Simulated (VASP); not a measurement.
# TlBi (Pm-3m) in VASP: a series of runs

Runs on TlBi. Level: PBEsol+D3(BJ). Tasks: single point.

Everything below comes from runs of VASP 6.6.1. Logs are shortened: lines on timing, memory, paths and dates and some standing lists are left out, and cuts for length are marked.

## Step 1: The cell of the first run

The structure is cubic, space group Pm-3m (No. 221). Conventional cell: a = 3.829 Å, b = 3.829 Å, c = 3.829 Å, α = 90.00°, β = 90.00°, γ = 90.00°. Tl (site symmetry m-3m) has 8 Bi at 3.32 Å and 6 Tl at 3.83 Å within 4.4 Å. Within 4.4 Å of Bi (site symmetry m-3m) lie 8 Tl at 3.32 Å and 6 Bi at 3.83 Å.

## Step 2: Single point, PBEsol+D3(BJ)

The input, INCAR:

```
SYSTEM = TlBi
PREC     = Accurate       ! precision mode
ENCUT    = 520            ! plane-wave cutoff, eV
EDIFF    = 1E-6           ! SCF threshold, eV
ISMEAR   = -1             ! smearing method
SIGMA    = 0.15           ! smearing width, eV
LREAL    = .FALSE.        ! projectors in reciprocal space
LASPH    = .TRUE.         ! aspherical terms in the spheres
NELM     = 60             ! most SCF steps
ALGO     = Normal         ! electronic algorithm
ISIF     = 2              ! what is computed and relaxed
LWAVE    = .FALSE.        ! write WAVECAR
LCHARG   = .FALSE.        ! write CHGCAR
GGA      = PS             ! functional
IVDW     = 12             ! dispersion correction
NBANDS   = 21             ! bands
```

The input, KPOINTS:

```
Automatic mesh
0
G
  11 11 11
  0 0 0
```

The input, POSCAR:

```
TlBi
1.0
    3.8286014596      0.0000000000      0.0000000000
    0.0000000000      3.8286014596      0.0000000000
    0.0000000000      0.0000000000      3.8286014596
Tl Bi
1 1
Direct
    0.0000000000      0.0000000000      0.0000000000
    0.5000000000      0.5000000000      0.5000000000
```

Potentials or basis: VASP PAW PBE potentials, release 64 (Tl_d, Bi_d).

Command:

```
cat potpaw_PBE.64/Tl_d/POTCAR potpaw_PBE.64/Bi_d/POTCAR > POTCAR
mpirun -np 1 vasp_std > vasp.out
```

OUTCAR:

```text
SYSTEM = TlBi
   PREC = Accurate
   ENCUT = 520
   EDIFF = 1E-6
   ISMEAR = -1
   LREAL = .FALSE.
   LASPH = .TRUE.
   NELM = 60
   ISIF = 2
   GGA = PS
   IVDW = 12
 IVDW          = 12

 ion  position               nearest neighbor table
   1  0.000  0.000  0.000-   2 3.32   2 3.32   2 3.32   2 3.32   2 3.32   2 3.32   2 3.32   2 3.32

   2  0.500  0.500  0.500-   1 3.32   1 3.32   1 3.32   1 3.32   1 3.32   1 3.32   1 3.32   1 3.32

  LATTYP: Found a simple cubic cell.
 ALAT       =     3.8286014596

  Lattice vectors:

 A1 = (   3.8286014596,   0.0000000000,   0.0000000000)
 A2 = (   0.0000000000,   3.8286014596,   0.0000000000)
 A3 = (   0.0000000000,   0.0000000000,   3.8286014596)

Analysis of symmetry for initial positions (statically):
=====================================================================
 Subroutine PRICEL returns:
 Original cell was already a primitive cell.

 Routine SETGRP: Setting up the symmetry group for a
 simple cubic supercell.

 Subroutine GETGRP returns: Found 48 space group operations
 (whereof 48 operations were pure point group operations)
 out of a pool of 48 trial point group operations.

The static configuration has the point symmetry O_h .

Analysis of symmetry for dynamics (positions and initial velocities):
=====================================================================
 Subroutine PRICEL returns:
 Original cell was already a primitive cell.

 Routine SETGRP: Setting up the symmetry group for a
 simple cubic supercell.

 Subroutine GETGRP returns: Found 48 space group operations
 (whereof 48 operations were pure point group operations)
 out of a pool of 48 trial point group operations.

The dynamic configuration has the point symmetry O_h .

 Subroutine INISYM returns: Found 48 space group operations
 (whereof 48 operations are pure point group operations),
 and found     1 'primitive' translations

----------------------------------------------------------------------------------------

                                     Primitive cell

  volume of cell :      56.1204

  direct lattice vectors                    reciprocal lattice vectors
     3.828601460  0.000000000  0.000000000     0.261191981  0.000000000  0.000000000
     0.000000000  3.828601460  0.000000000     0.000000000  0.261191981  0.000000000
     0.000000000  0.000000000  3.828601460     0.000000000  0.000000000  0.261191981

  length of vectors
     3.828601460  3.828601460  3.828601460     0.261191981  0.261191981  0.261191981

  position of ions in fractional coordinates (direct lattice)
     0.000000000  0.000000000  0.000000000
     0.500000000  0.500000000  0.500000000

  ion indices of the primitive-cell ions
   primitive index   ion index
                 1           1
                 2           2

----------------------------------------------------------------------------------------

 KPOINTS: Automatic mesh

Automatic generation of k-mesh.
 Grid dimensions read from file:
 generate k-points for:   11   11   11

 Generating k-lattice:

  Cartesian coordinates                     Fractional coordinates (reciprocal lattice)
     0.023744726  0.000000000  0.000000000     0.090909091  0.000000000  0.000000000
     0.000000000  0.023744726  0.000000000     0.000000000  0.090909091  0.000000000
     0.000000000  0.000000000  0.023744726     0.000000000  0.000000000  0.090909091

  Length of vectors
     0.023744726  0.023744726  0.023744726

  Shift w.r.t. Gamma in fractional coordinates (k-lattice)
     0.000000000  0.000000000  0.000000000

 Subroutine IBZKPT returns following result:
 ===========================================

 Found     56 irreducible k-points:

 Following reciprocal coordinates:
            Coordinates               Weight
  0.000000  0.000000  0.000000      1.000000
  0.090909  0.000000  0.000000      6.000000
  0.181818  0.000000  0.000000      6.000000
  0.272727  0.000000  0.000000      6.000000
  0.363636  0.000000  0.000000      6.000000
  0.454545  0.000000  0.000000      6.000000
[... 16 lines left out ...]
  0.181818  0.090909  0.090909     24.000000
  0.272727  0.090909  0.090909     24.000000
 [... further k-points ...]
   k-points           NKPTS =     56   k-points in BZ     NKDIM =     56   number of bands    NBANDS=     21
   number of dos      NEDOS =    301   number of ions     NIONS =      2
   total plane-waves  NPLWV =  21952
   dimension x,y,z NGX =    28 NGY =   28 NGZ =   28
   dimension x,y,z NGXF=    56 NGYF=   56 NGZF=   56
   ions per type =               1   1
   NGX,Y,Z   is equivalent  to a cutoff of  12.16, 12.16, 12.16 a.u.
   NGXF,Y,Z  is equivalent  to a cutoff of  24.32, 24.32, 24.32 a.u.
 SYSTEM =  TlBi
   PREC   = accura    normal or accurate (medium, high low for compatibility)
   ISTART =      0    job   : 0-new  1-cont  2-samecut
   ICHARG =      2    charge: 1-file 2-atom 10-const
   ISPIN  =      1    spin polarized calculation?
   LNONCOLLINEAR =      F non collinear calculations
   LSORBIT =      F    spin-orbit coupling
   LASPH  =      T    aspherical Exc in radial PAW
   ENCUT  =  520.0 eV  38.22 Ry    6.18 a.u.   7.12  7.12  7.12*2*pi/ulx,y,z
   NELM   =     60;   NELMIN=  2; NELMDL= -5     # of ELM steps
   EDIFF  = 0.1E-05   stopping-criterion for ELM
   LREAL  =      F    real-space projection
   EDIFFG = 0.1E-04   stopping-criterion for IOM
   NSW    =      0    number of steps for IOM
   IBRION =     -1    ionic relax: 0-MD 1-quasi-New 2-CG
   NFREE  =      0    steps in history (QN), initial steepest desc. (CG)
   ISIF   =      2    stress and relaxation
   ISYM   =      2    0-nonsym 1-usesym 2-fastsym
   POTIM  = 0.5000    time-step for ionic-motion
   TEBEG  =    0.0;   TEEND  =   0.0 temperature during run
   PSTRESS=    0.0 pullay stress
   NELECT =      28.0000    total number of electrons
   NUPDOWN=      -1.0000    fix difference up-down
   EMIN   =  10.00;   EMAX   =-10.00  energy-range for DOS
   EFERMI =   0.00;   METHOD = LEGACY
   ISMEAR =    -1;   SIGMA  =   0.15  broadening in eV -4-tet -1-fermi 0-gaus
   EFERMI_NEDOS =   21; number of points for ismear=-14 and -15
   IALGO  =     38    algorithm
   IMIX   =      4    mixing-type and parameters
     AMIX     =   0.40;   BMIX     =  1.00
     AMIX_MAG =   1.60;   BMIX_MAG =  1.00
  volume/ion in A,a.u.               =      28.06       189.36
  Fermi-wavevector in a.u.,A,eV,Ry     =   1.298436  2.453689 22.938567  1.685937
  Thomas-Fermi vector in A             =   2.429765
   LORBIT       =      0    0 simple, 1 ext, 2 COOP (PROOUT), +10 PAW based schemes
   GGA     = PS    functional components
   LHFCALC =     F    Hartree Fock is set to
   AEXX    =    0.0000 exact exchange contribution
   IVDW    =    12    specifies the selected vdW correction
   LEPSILON=     F    determine dielectric tensor
   LRPA    =     F    only Hartree local field effects (RPA)
 non-spin polarized calculation
  energy-cutoff  :      520.00
  volume of cell :       56.12
 maximum number of plane-waves:      1525
   NGX = 15   NGY = 15   NGZ = 15

 number of electron      27.9999980 magnetization

 Free energy of the ion-electron system (eV)
  ---------------------------------------------------
  ext. energy  EPLUGINS =         0.00000000
  ---------------------------------------------------
  free energy    TOTEN  =        -6.83599805 eV

  energy without entropy =       -6.75448566  energy(sigma->0) =       -6.79524186

 E-fermi :   7.7431     XC(G=0): -10.7107

 val. band max:        7.7350818025   @ k =   0.2727   0.2727   0.2727
 cond. band min:       7.7959528333   @ k =   0.4545   0.1818   0.1818
 fundamental gap:      0.0608710308
 Fermi energy:         7.7431464192

 k-point     1 :       0.0000    0.0000    0.0000
  band No.  band energies     occupation
      1     -15.0926      2.00000
      2     -15.0926      2.00000
      3     -15.0417      2.00000
      4     -15.0417      2.00000
      5     -15.0417      2.00000
      6      -5.0421      2.00000
[... 13 lines left out ...]
     20      16.4495      0.00000
     21      19.2206      0.00000

 k-point     2 :       0.0909    0.0000    0.0000
  band No.  band energies     occupation
      1     -15.0924      2.00000
      2     -15.0879      2.00000
      3     -15.0430      2.00000
      4     -15.0430      2.00000
      5     -15.0415      2.00000
      6      -4.9664      2.00000
[... 13 lines left out ...]
     20      16.0933      0.00000
     21      18.6982      0.00000

 k-point     3 :       0.1818    0.0000    0.0000
  band No.  band energies     occupation
      1     -15.0917      2.00000
      2     -15.0751      2.00000
      3     -15.0466      2.00000
      4     -15.0466      2.00000
      5     -15.0409      2.00000
      6      -4.7457      2.00000
[... 13 lines left out ...]
     20      15.1567      0.00000
     21      17.7199      0.00000

 k-point     4 :       0.2727    0.0000    0.0000
  band No.  band energies     occupation
      1     -15.0908      2.00000
      2     -15.0585      2.00000
      3     -15.0512      2.00000
      4     -15.0512      2.00000
      5     -15.0401      2.00000
      6      -4.4047      2.00000
[... 13 lines left out ...]
     20      16.4920      0.00000
     21      16.7520      0.00000

 k-point     5 :       0.3636    0.0000    0.0000
  band No.  band energies     occupation
      1     -15.0899      2.00000
      2     -15.0555      2.00000
      3     -15.0555      2.00000
      4     -15.0431      2.00000
      5     -15.0393      2.00000
      6      -4.0056      2.00000
[... 13 lines left out ...]
     20      15.9349      0.00000
     21      18.6167      0.00000

 k-point     6 :       0.4545    0.0000    0.0000
  band No.  band energies     occupation
      1     -15.0894      2.00000
      2     -15.0580      2.00000
      3     -15.0580      2.00000
      4     -15.0389      2.00000
      5     -15.0339      2.00000
      6      -3.7389      2.00000
[... 13 lines left out ...]
     20      15.3970      0.00000
     21      20.8894      0.00000

 k-point     7 :       0.0909    0.0909    0.0000
  band No.  band energies     occupation
      1     -15.0899      2.00000
      2     -15.0854      2.00000
      3     -15.0444      2.00000
      4     -15.0431      2.00000
      5     -15.0426      2.00000
      6      -4.8934      2.00000
[... 13 lines left out ...]
     20      16.1746      0.00000
     21      18.4408      0.00000
[... 291 lines left out ...]
      1     -15.0788      2.00000
      2     -15.0635      2.00000
      3     -15.0582      2.00000
      4     -15.0553      2.00000
      5     -15.0083      2.00000
      6      -4.2762      2.00000
[... 13 lines left out ...]
     20      17.6698      0.00000
     21      17.8142      0.00000

 k-point    21 :       0.4545    0.4545    0.0000
  band No.  band energies     occupation
      1     -15.0826      2.00000
      2     -15.0610      2.00000
      3     -15.0583      2.00000
      4     -15.0582      2.00000
      5     -15.0013      2.00000
      6      -4.3162      2.00000
[... 13 lines left out ...]
     20      17.2635      0.00000
     21      17.4111      0.00000

 k-point    22 :       0.0909    0.0909    0.0909
  band No.  band energies     occupation
      1     -15.0851      2.00000
      2     -15.0851      2.00000
      3     -15.0444      2.00000
      4     -15.0444      2.00000
      5     -15.0439      2.00000
      6      -4.8232      2.00000
[... 13 lines left out ...]
     20      15.6389      0.00000
     21      18.7251      0.00000

 k-point    23 :       0.1818    0.0909    0.0909
  band No.  band energies     occupation
      1     -15.0845      2.00000
      2     -15.0724      2.00000
      3     -15.0480      2.00000
      4     -15.0480      2.00000
      5     -15.0437      2.00000
      6      -4.6236      2.00000
[... 13 lines left out ...]
     20      15.4722      0.00000
     21      18.4773      0.00000

 k-point    24 :       0.2727    0.0909    0.0909
  band No.  band energies     occupation
      1     -15.0836      2.00000
      2     -15.0557      2.00000
      3     -15.0530      2.00000
      4     -15.0527      2.00000
      5     -15.0430      2.00000
      6      -4.3380      2.00000
[... 13 lines left out ...]
     20      16.6363      0.00000
     21      17.7100      0.00000

 [... further k-points ...]

------------------------ aborting loop because EDIFF is reached ----------------------------------------

 Edisp (eV)   -0.96641

 E8    (eV) :    -0.7052

  FORCE on cell =-STRESS in cart. coord.  units (eV):
  Direction    XX          YY          ZZ          XY          YZ          ZX
  --------------------------------------------------------------------------------------
  -------------------------------------------------------------------------------------
  Total      -0.13767    -0.13767    -0.13767     0.00000     0.00000    -0.00000
  in kB      -3.93032    -3.93032    -3.93032     0.00000     0.00000    -0.00000
  external pressure =       -3.93 kB  Pullay stress =        0.00 kB

 VOLUME and BASIS-vectors are now :
 -----------------------------------------------------------------------------
  energy-cutoff  :      520.00
  volume of cell :       56.12
      direct lattice vectors                 reciprocal lattice vectors
     3.828601460  0.000000000  0.000000000     0.261191981  0.000000000  0.000000000
     0.000000000  3.828601460  0.000000000     0.000000000  0.261191981  0.000000000
     0.000000000  0.000000000  3.828601460     0.000000000  0.000000000  0.261191981

 POSITION                                       TOTAL-FORCE (eV/Angst)
 -----------------------------------------------------------------------------------
      0.00000      0.00000      0.00000         0.000000      0.000000      0.000000
      1.91430      1.91430      1.91430         0.000000      0.000000      0.000000
 -----------------------------------------------------------------------------------
    total drift:                                0.000000      0.000000      0.000000

  FREE ENERGIE OF THE ION-ELECTRON SYSTEM (eV)
  ---------------------------------------------------
  free  energy   TOTEN  =        -7.8024056221 eV

  energy  without entropy=       -7.7208932345  energy(sigma->0) =       -7.76164943
```

It took 27 s on 1 thread of AMD EPYC 7R13 (Zen 3), shared host; peak memory 0.18 GiB.

What came out:

```yaml
Free_energy: -7.8024 eV
Pressure: -0.4 GPa
Band_gap_on_the_k_mesh: zero (bands 14 and 15 overlap by 3.42 eV)
Dispersion_energy_per_atom: -0.483 eV
```

Caveat: three body term missing; the PAW data sets were made with another functional, which shifts forces and pressure a little; spin-orbit coupling is left out, which moves the levels of the heavy elements.

## Step 3: Single point, PBEsol+D3(BJ)

This run uses another cell than the first one, of 31.80 Å³/atom.

The input, INCAR:

```
PREC     = Accurate       # precision mode
ENCUT    = 520            # plane-wave cutoff, eV
EDIFF    = 1E-6           # SCF threshold, eV
ISMEAR   = -1             # smearing method
SIGMA    = 0.15           # smearing width, eV
LREAL    = False          # projectors in reciprocal space
LASPH    = True           # aspherical terms in the spheres
NELM     = 80             # most SCF steps
ALGO     = Normal         # electronic algorithm
ISIF     = 2              # what is computed and relaxed
LWAVE    = False          # write WAVECAR
LCHARG   = False          # write CHGCAR
GGA      = PS             # functional
IVDW     = 12             # dispersion correction
NBANDS   = 21             # bands
```

The input, KPOINTS:

```
regular mesh
0
Gamma
  11 11 11
```

The input, POSCAR:

```
TlBi
1.0
    3.9917100000      0.0000000000      0.0000000000
    0.0000000000      3.9917100000      0.0000000000
    0.0000000000      0.0000000000      3.9917100000
Tl Bi
1 1
Direct
    0.0000000000      0.0000000000      0.0000000000
    0.5000000000      0.5000000000      0.5000000000
```

Potentials or basis: VASP PAW PBE potentials, release 64 (Tl_d, Bi_d).

Command:

```
cat potpaw_PBE.64/Tl_d/POTCAR potpaw_PBE.64/Bi_d/POTCAR > POTCAR
mpirun -np 1 vasp_std > vasp.out
```

It took 28 s on 1 thread of AMD EPYC 7R13 (Zen 3), shared host; peak memory 0.2 GiB.

It converged, with:

| Item | Value |
| --- | --- |
| Free energy | -7.6621 eV |
| Pressure | -5.2 GPa |
| Band gap on the k mesh | zero (bands 14 and 15 overlap by 3.04 eV) |
| Dispersion energy per atom | -0.424 eV |

Levels at points of the mesh, in eV from the Fermi level:
```csv
k point,band 10,band 11,band 12,band 13,band 14,band 15,band 16,band 17,band 18,band 19
"(0.00, 0.00, 0.00)",-11.10,-11.10,-4.62,-0.39,-0.39,-0.39,4.87,4.87,7.67,7.67
```

Caveat: three body term missing; the PAW data sets were made with another functional, which shifts forces and pressure a little; spin-orbit coupling is left out, which moves the levels of the heavy elements.
